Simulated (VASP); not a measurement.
Crystal: TaAgO3.

```xyz
10
Lattice="2.7641 1.5958 4.5720 -2.7641 1.5958 4.5720 0.0000 -3.1917 4.5720" Properties=species:S:1:pos:R:3 pbc="T T T"
Ta    0.0000    0.0000    0.0000
Ta    0.0000    0.0000    6.8580
Ag    0.0000    0.0000    3.4180
Ag    0.0000    0.0000   10.2760
O     0.3038    1.6423    8.0147
O    -1.5741   -0.5581    8.0147
O     1.2704   -1.0842    8.0147
O     1.4937    0.5116    5.7287
O    -0.3038   -1.5494    5.7287
O    -1.1899    1.0378    5.7287
```

| Quantity | Value |
| --- | --- |
| Program | VASP 6.6.1 |
| Task | relaxation of cell and atoms |
| Functional | PBEsol |
| Potentials or basis | VASP PAW PBE potentials, release 64 (Ta_pv, Ag, O) |
| Cutoff | 600 eV |
| k mesh | 6 × 6 × 6 |
| Occupations | gaussian, width 0.03 eV |
| Spin | no spin polarisation |

At the start: pressure 0.6 GPa; volume 12.10 Å³/atom.

Question: Where does the relaxation end?

Answer: Over 18 steps the energy falls by 15.9 meV/atom and the volume is 11.96 Å³/atom (-1.1 %); space group R-3c (No. 167, to 0.05 Å).

Step by step:
```csv
step,energy change (eV),largest force (eV/Å),pressure (GPa),volume (Å³)
1,0.0000,0.7967,0.58,121.00
2,-0.1096,0.1709,-1.98,121.77
3,-0.1119,0.1127,-2.31,121.92
4,-0.1071,0.2797,3.31,118.93
5,-0.1239,0.1700,0.18,120.53
6,-0.1326,0.1457,0.24,120.36
7,-0.1484,0.1271,0.52,119.85
8,-0.1273,0.2960,1.32,118.82
9,-0.1501,0.1468,0.70,119.64
10,-0.1547,0.0822,-0.76,120.21
11,-0.1547,0.0824,-0.77,120.21
12,-0.1584,0.0104,-0.24,119.80
13,-0.1587,0.0183,-0.06,119.66
14,-0.1590,0.0087,0.07,119.59
15,-0.1590,0.0096,0.21,119.51
16,-0.1590,0.0062,0.15,119.53
17,-0.1591,0.0098,-0.16,119.69
18,-0.1591,0.0068,-0.01,119.62
```

Final structure:
```
CELL_PARAMETERS angstrom
2.73810 1.58084 4.60583
-2.73810 1.58084 4.60583
0.00000 -3.16168 4.60583
ATOMIC_POSITIONS crystal
Ta 0.00066 0.00066 0.00066
Ta 0.50066 0.50066 0.50066
Ag 0.25020 0.25020 0.25020
Ag 0.75020 0.75020 0.75020
O 0.81958 0.68152 0.25024
O 0.25024 0.81958 0.68152
O 0.68152 0.25024 0.81958
O 0.75024 0.18152 0.31958
O 0.18152 0.31958 0.75024
O 0.31958 0.75024 0.18152
```

Caveat: the PAW data sets were made with another functional, which shifts forces and pressure a little.

Run time: the PBEsol cell relaxation behind this (10 atoms in its input) needed 7.7 min of wall time on 8 MPI ranks of Intel Xeon Platinum 8488C (Sapphire Rapids). The command was `mpirun -np 8 vasp_std > vasp.out`. The host was shared, so the time is rough.
